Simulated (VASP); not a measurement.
# BaPtO3 (P1) in VASP: a series of runs

Runs on BaPtO3. Level: PBEsol. Tasks: single point.

Everything below comes from runs of VASP 6.6.1. Logs are shortened: lines on timing, memory, paths and dates and some standing lists are left out, and cuts for length are marked.

## Step 1: The cell of the first run

The typed cell holds 5 atoms: a = 4.154 Å, b = 4.157 Å, c = 4.073 Å, α = 91.54°, β = 89.84°, γ = 88.21°.

## Step 2: Single point, PBEsol

INCAR reads:

```
ALGO     = Normal         # electronic algorithm
EDIFF    = 1E-6           # SCF threshold, eV
ENCUT    = 520            # plane-wave cutoff, eV
GGA      = PS             # functional
ISIF     = 2              # what is computed and relaxed
ISMEAR   = 0              # smearing method
LASPH    = True           # aspherical terms in the spheres
LCHARG   = False          # write CHGCAR
LREAL    = False          # projectors in reciprocal space
LWAVE    = False          # write WAVECAR
NBANDS   = 27             # bands
NELM     = 100            # most SCF steps
PREC     = Accurate       # precision mode
SIGMA    = 0.15           # smearing width, eV
```

KPOINTS reads:

```
k-points
0
Gamma
  4 4 4
```

POSCAR reads:

```
BaPtO3
1.0
    4.1538600000      0.0648000000      0.0063100000
    0.0648000000      4.1556500000     -0.0551900000
    0.0063100000     -0.0551900000      4.0721700000
Ba Pt O
1 1 3
Direct
    0.0053600000      0.0159100000      0.0123800000
    0.5127600000      0.4963800000      0.5014100000
    0.4944400000      0.4849800000      0.0550700000
    0.5707400000      0.9975600000      0.5097900000
    0.0142700000      0.5044900000      0.4994400000
```

Potentials or basis: VASP PAW PBE potentials, release 64 (Ba_sv, Pt, O).

Launch:

```console
$ cat potpaw_PBE.64/Ba_sv/POTCAR potpaw_PBE.64/Pt/POTCAR potpaw_PBE.64/O/POTCAR > POTCAR
$ mpirun -np 1 vasp_std > vasp.out
```

OUTCAR:

```text
EDIFF = 1E-6
   ENCUT = 520
   GGA = PS
   ISIF = 2
   ISMEAR = 0
   LASPH = True
   LREAL = False
   NELM = 100
   PREC = Accurate

 ion  position               nearest neighbor table
   1  0.005  0.016  0.012-   4 2.71   4 2.73   5 2.80   3 2.84   3 2.86   5 2.94   5 2.95   5 2.95
                             3 2.96   4 3.11   4 3.11   3 3.12   2 3.41   2 3.53   2 3.54   2 3.59
   2  0.513  0.496  0.501-   3 1.82   5 2.07   4 2.08   5 2.08   4 2.10   3 2.26   1 3.41   1 3.53
                             1 3.54   1 3.59   1 3.61   1 3.64   1 3.64   1 3.65
   3  0.494  0.485  0.055-   2 1.82   2 2.26   1 2.84   1 2.86   1 2.96   1 3.12
   4  0.571  0.998  0.510-   2 2.08   2 2.10   1 2.71   1 2.73   1 3.11   1 3.11
   5  0.014  0.504  0.499-   2 2.07   2 2.08   1 2.80   1 2.94   1 2.95   1 2.95

  LATTYP: Found a triclinic cell.
 ALAT       =     7.1684464700
 B/A-ratio  =     0.5795356382
 C/A-ratio  =     0.5681215424
 COS(alpha) =     0.0028565691
 COS(beta)  =     0.5542366119
 COS(gamma) =     0.5992277284

  Lattice vectors:

 A1 = (  -4.2249700000,  -4.1652600000,  -4.0232900000)
 A2 = (  -4.1538600000,  -0.0648000000,  -0.0063100000)
 A3 = (  -0.0063100000,   0.0551900000,  -4.0721700000)

Analysis of symmetry for initial positions (statically):
=====================================================================
 Subroutine PRICEL returns:
 Original cell was already a primitive cell.

 Routine SETGRP: Setting up the symmetry group for a
 triclinic supercell.

 Subroutine GETGRP returns: Found  1 space group operations
 (whereof  1 operations were pure point group operations)
 out of a pool of  2 trial point group operations.

The static configuration has the point symmetry C_1 .

Analysis of symmetry for dynamics (positions and initial velocities):
=====================================================================
 Subroutine PRICEL returns:
 Original cell was already a primitive cell.

 Routine SETGRP: Setting up the symmetry group for a
 triclinic supercell.

 Subroutine GETGRP returns: Found  1 space group operations
 (whereof  1 operations were pure point group operations)
 out of a pool of  2 trial point group operations.

The dynamic configuration has the point symmetry C_1 .

 Subroutine INISYM returns: Found  1 space group operations
 (whereof  1 operations are pure point group operations),
 and found     1 'primitive' translations

----------------------------------------------------------------------------------------

                                     Primitive cell

  volume of cell :      70.2638

  direct lattice vectors                    reciprocal lattice vectors
     4.153860000  0.064800000  0.006310000     0.240799246 -0.003760470 -0.000424094
     0.064800000  4.155650000 -0.055190000    -0.003760470  0.240738289  0.003268546
     0.006310000 -0.055190000  4.072170000    -0.000424094  0.003268546  0.245614271

  length of vectors
     4.154370200  4.156521611  4.072548865     0.240828980  0.240789842  0.245636385

  position of ions in fractional coordinates (direct lattice)
     0.005360000  0.015910000  0.012380000
     0.512760000  0.496380000  0.501410000
     0.494440000  0.484980000  0.055070000
     0.570740000  0.997560000  0.509790000
     0.014270000  0.504490000  0.499440000

  ion indices of the primitive-cell ions
   primitive index   ion index
                 1           1
                 2           2
                 3           3
                 4           4
                 5           5

----------------------------------------------------------------------------------------

 KPOINTS: k-points

Automatic generation of k-mesh.
 Grid dimensions read from file:
 generate k-points for:    4    4    4

 Generating k-lattice:

  Cartesian coordinates                     Fractional coordinates (reciprocal lattice)
     0.060199811 -0.000940117 -0.000106024     0.250000000 -0.000000000 -0.000000000
    -0.000940117  0.060184572  0.000817136     0.000000000  0.250000000  0.000000000
    -0.000106024  0.000817136  0.061403568     0.000000000  0.000000000  0.250000000

  Length of vectors
     0.060207245  0.060197461  0.061409096

  Shift w.r.t. Gamma in fractional coordinates (k-lattice)
     0.000000000  0.000000000  0.000000000

 Subroutine IBZKPT returns following result:
 ===========================================

 Found     36 irreducible k-points:

 Following reciprocal coordinates:
            Coordinates               Weight
  0.000000  0.000000  0.000000      1.000000
  0.250000  0.000000  0.000000      2.000000
  0.500000  0.000000  0.000000      1.000000
 -0.000000  0.250000  0.000000      2.000000
  0.250000  0.250000 -0.000000      2.000000
  0.500000  0.250000 -0.000000      2.000000
[... 16 lines left out ...]
  0.000000 -0.250000  0.250000      2.000000
  0.250000 -0.250000  0.250000      2.000000
 [... further k-points ...]
   k-points           NKPTS =     36   k-points in BZ     NKDIM =     36   number of bands    NBANDS=     27
   number of dos      NEDOS =    301   number of ions     NIONS =      5
   total plane-waves  NPLWV =  30720
   dimension x,y,z NGX =    32 NGY =   32 NGZ =   30
   dimension x,y,z NGXF=    64 NGYF=   64 NGZF=   60
   ions per type =               1   1   3
   NGX,Y,Z   is equivalent  to a cutoff of  12.81, 12.80, 12.25 a.u.
   NGXF,Y,Z  is equivalent  to a cutoff of  25.61, 25.60, 24.49 a.u.
 SYSTEM =  unknown system
   PREC   = accura    normal or accurate (medium, high low for compatibility)
   ISTART =      0    job   : 0-new  1-cont  2-samecut
   ICHARG =      2    charge: 1-file 2-atom 10-const
   ISPIN  =      1    spin polarized calculation?
   LNONCOLLINEAR =      F non collinear calculations
   LSORBIT =      F    spin-orbit coupling
   LASPH  =      T    aspherical Exc in radial PAW
   ENCUT  =  520.0 eV  38.22 Ry    6.18 a.u.   7.72  7.73  7.57*2*pi/ulx,y,z
   NELM   =    100;   NELMIN=  2; NELMDL= -5     # of ELM steps
   EDIFF  = 0.1E-05   stopping-criterion for ELM
   LREAL  =      F    real-space projection
   EDIFFG = 0.1E-04   stopping-criterion for IOM
   NSW    =      0    number of steps for IOM
   IBRION =     -1    ionic relax: 0-MD 1-quasi-New 2-CG
   NFREE  =      0    steps in history (QN), initial steepest desc. (CG)
   ISIF   =      2    stress and relaxation
   ISYM   =      2    0-nonsym 1-usesym 2-fastsym
   POTIM  = 0.5000    time-step for ionic-motion
   TEBEG  =    0.0;   TEEND  =   0.0 temperature during run
   PSTRESS=    0.0 pullay stress
   NELECT =      38.0000    total number of electrons
   NUPDOWN=      -1.0000    fix difference up-down
   EMIN   =  10.00;   EMAX   =-10.00  energy-range for DOS
   EFERMI =   0.00;   METHOD = LEGACY
   ISMEAR =     0;   SIGMA  =   0.15  broadening in eV -4-tet -1-fermi 0-gaus
   EFERMI_NEDOS =   21; number of points for ismear=-14 and -15
   IALGO  =     38    algorithm
   IMIX   =      4    mixing-type and parameters
     AMIX     =   0.40;   BMIX     =  1.00
     AMIX_MAG =   1.60;   BMIX_MAG =  1.00
  volume/ion in A,a.u.               =      14.05        94.83
  Fermi-wavevector in a.u.,A,eV,Ry     =   1.333804  2.520525 24.205233  1.779034
  Thomas-Fermi vector in A             =   2.462635
   LORBIT       =      0    0 simple, 1 ext, 2 COOP (PROOUT), +10 PAW based schemes
   GGA     = PS    functional components
   LHFCALC =     F    Hartree Fock is set to
   AEXX    =    0.0000 exact exchange contribution
   IVDW    =     0    specifies the selected vdW correction
   LEPSILON=     F    determine dielectric tensor
   LRPA    =     F    only Hartree local field effects (RPA)
 non-spin polarized calculation
 Gauss-broadening in eV      SIGMA  =   0.15
  energy-cutoff  :      520.00
  volume of cell :       70.26
 maximum number of plane-waves:      1906
 NGX is ok and might be reduce to    32
   NGX = 15   NGY = 15   NGZ = 15

 number of electron      38.0000001 magnetization

 Free energy of the ion-electron system (eV)
  ---------------------------------------------------
  ext. energy  EPLUGINS =         0.00000000
  ---------------------------------------------------
  free energy    TOTEN  =       -31.20182319 eV

  energy without entropy =      -31.13847351  energy(sigma->0) =      -31.17014835

 E-fermi :   4.2914     XC(G=0): -11.3177

 val. band max:        4.2739455009   @ k =   0.0000   0.0000   0.5000
 cond. band min:       4.2925261506   @ k =   0.5000  -0.2500   0.2500
 fundamental gap:      0.0185806497
 Fermi energy:         4.2914373527

 k-point     1 :       0.0000    0.0000    0.0000
  band No.  band energies     occupation
      1     -21.4786      2.00000
      2     -14.3382      2.00000
      3     -13.3489      2.00000
      4     -12.9470      2.00000
      5      -6.7137      2.00000
      6      -6.6229      2.00000
[... 19 lines left out ...]
     26      11.5455      0.00000
     27      11.6826      0.00000

 k-point     2 :       0.2500    0.0000    0.0000
  band No.  band energies     occupation
      1     -21.4403      2.00000
      2     -14.3867      2.00000
      3     -13.2664      2.00000
      4     -12.8736      2.00000
      5      -6.6457      2.00000
      6      -6.5496      2.00000
[... 19 lines left out ...]
     26      11.8575      0.00000
     27      12.1268      0.00000

 k-point     3 :       0.5000    0.0000    0.0000
  band No.  band energies     occupation
      1     -21.4012      2.00000
      2     -14.4533      2.00000
      3     -13.2355      2.00000
      4     -12.7019      2.00000
      5      -6.5868      2.00000
      6      -6.4684      2.00000
[... 594 lines left out ...]
      1     -21.4026      2.00000
      2     -14.1208      2.00000
      3     -13.3506      2.00000
      4     -12.9083      2.00000
      5      -6.7351      2.00000
      6      -6.5548      2.00000
[... 19 lines left out ...]
     26      12.0700      0.00000
     27      12.3297      0.00000

 k-point    24 :       0.2500   -0.2500    0.2500
  band No.  band energies     occupation
      1     -21.3728      2.00000
      2     -14.0989      2.00000
      3     -13.1933      2.00000
      4     -12.8847      2.00000
      5      -6.8593      2.00000
      6      -6.7408      2.00000
[... 19 lines left out ...]
     26      12.1562      0.00000
     27      12.8491      0.00000

 [... further k-points ...]

------------------------ aborting loop because EDIFF is reached ----------------------------------------

  FORCE on cell =-STRESS in cart. coord.  units (eV):
  Direction    XX          YY          ZZ          XY          YZ          ZX
  --------------------------------------------------------------------------------------
  -------------------------------------------------------------------------------------
  Total       -0.5942075     -2.1131927      2.3730877     -0.8032549      0.7540134      0.0175916
  in kB      -13.5493088    -48.1856937     54.1119029    -18.3160734     17.1932534      0.4011300
  external PRESSURE =      -2.5410332 kB  Pullay stress =       0.0000000 kB

 VOLUME and BASIS-vectors are now :
 -----------------------------------------------------------------------------
  energy-cutoff  :      520.00
  volume of cell :       70.26
      direct lattice vectors                 reciprocal lattice vectors
     4.153860000  0.064800000  0.006310000     0.240799246 -0.003760470 -0.000424094
     0.064800000  4.155650000 -0.055190000    -0.003760470  0.240738289  0.003268546
     0.006310000 -0.055190000  4.072170000    -0.000424094  0.003268546  0.245614271

 POSITION                                       TOTAL-FORCE (eV/Angst)
 -----------------------------------------------------------------------------------
      0.02337      0.06578      0.04957         0.281713     -0.291328     -0.111036
      2.16526      2.06834      2.01767         0.326787      0.361206      3.915414
      2.08561      2.04441      0.20061        -0.099290     -0.002861     -4.286645
      2.43863      4.15436      2.02450        -0.454453     -0.009602      0.160253
      0.09512      2.06984      2.00605        -0.054758     -0.057415      0.322014
 -----------------------------------------------------------------------------------
    total drift:                               -0.000289     -0.000062      0.000566

  FREE ENERGIE OF THE ION-ELECTRON SYSTEM (eV)
  ---------------------------------------------------
  free  energy   TOTEN  =       -31.2018231865 eV

  energy  without entropy=      -31.1384735071  energy(sigma->0) =      -31.17014835
```

Run time: 47 s. Hardware: 1 thread of Intel Xeon Platinum 8259CL at 2.50GHz (Skylake/Cascade Lake), shared host; peak memory 0.22 GiB.

What came out:

```
Free energy            : -31.2018 eV
Pressure               : -0.3 GPa
Largest force          : 4.288 eV/Å
Band gap on the k mesh : zero (bands 19 and 20 overlap by 1.16 eV)
```

Forces in eV/Å, atoms in the order of the input:
```
Ba   0.282 -0.291 -0.111
Pt   0.327  0.361  3.915
O   -0.099 -0.003 -4.287
O   -0.454 -0.010  0.160
O   -0.055 -0.057  0.322
```

Stress tensor (GPa, compression positive):
```
-1.35 -1.83  0.04
-1.83 -4.82  1.72
 0.04  1.72  5.41
```

Caveat: the k points lie up to 0.39 Å⁻¹ apart, too coarse for converged energies and pressures of a metal; the PAW data sets were made with another functional, which shifts forces and pressure a little; spin-orbit coupling is left out, which moves the levels of the heavy elements.

## Step 3: Single point, PBEsol

INCAR reads:

```
SYSTEM = BaPtO3
PREC = Accurate ; ENCUT = 520
EDIFF = 1E-6 ; ISMEAR = 0
SIGMA = 0.15 ; LREAL = .False.
LASPH = .True. ; NELM = 60
ALGO = Normal ; ISIF = 2
LWAVE = .False. ; LCHARG = .False.
GGA = PS ; NBANDS = 27
```

KPOINTS reads:

```
Automatic mesh
0
Gamma
  4 4 4
  0 0 0
```

Edit POSCAR of step 2 so:

```diff
@@ -12,2 +12,2 @@
     0.5707400000      0.9975600000      0.5097900000
-    0.0142700000      0.5044900000      0.4994400000
+    0.0154739962      0.5044711977      0.4994378795
```

Potentials or basis: VASP PAW PBE potentials, release 64 (Ba_sv, Pt, O).

Launch:

```console
$ cat potpaw_PBE.64/Ba_sv/POTCAR potpaw_PBE.64/Pt/POTCAR potpaw_PBE.64/O/POTCAR > POTCAR
$ mpirun -np 1 vasp_std > vasp.out
```

It took 49 s on 1 thread of Intel Xeon Platinum 8259CL at 2.50GHz (Skylake/Cascade Lake), shared host; peak memory 0.22 GiB.

It converged, with:

* Free energy: -31.2014 eV
* Pressure: -0.2 GPa
* Largest force: 4.290 eV/Å
* Band gap on the k mesh: zero (bands 19 and 20 overlap by 1.15 eV)

Forces on the atoms (eV/Å):
```
Ba   0.283 -0.291 -0.111
Pt   0.389  0.362  3.916
O   -0.091 -0.003 -4.289
O   -0.450 -0.011  0.160
O   -0.131 -0.056  0.324
```

Stress tensor (GPa, compression positive):
```
-1.34 -1.83  0.02
-1.83 -4.84  1.72
 0.02  1.72  5.44
```

Levels at points of the mesh, in eV from the Fermi level:
| k point | band 17 | band 18 | band 19 | band 20 | band 21 | band 22 |
| --- | --- | --- | --- | --- | --- | --- |
| (0.00, 0.00, 0.00) | -1.83 | -1.39 | -1.08 | -0.73 | -0.32 | 3.77 |
| (0.50, 0.00, 0.00) | -1.61 | -0.56 | -0.11 | 0.02 | 1.52 | 5.72 |
| (0.00, 0.50, 0.00) | -1.73 | -0.77 | -0.33 | -0.18 | 1.30 | 5.77 |
| (0.50, 0.50, 0.00) | -0.35 | -0.26 | -0.24 | 0.24 | 4.15 | 6.19 |
| (0.00, 0.00, 0.50) | -1.61 | -0.81 | -0.04 | -0.02 | 1.34 | 5.89 |
| (0.50, 0.00, 0.50) | -0.25 | -0.11 | -0.05 | 0.12 | 4.74 | 6.18 |
| (0.00, 0.50, 0.50) | -0.47 | -0.22 | -0.17 | -0.06 | 4.38 | 6.28 |
| (0.50, 0.50, 0.50) | 0.26 | 0.41 | 0.42 | 3.83 | 4.56 | 5.15 |

Caveat: the k points lie up to 0.39 Å⁻¹ apart, too coarse for converged energies and pressures of a metal; the PAW data sets were made with another functional, which shifts forces and pressure a little; spin-orbit coupling is left out, which moves the levels of the heavy elements.

(Continued in part 2 of 2.)
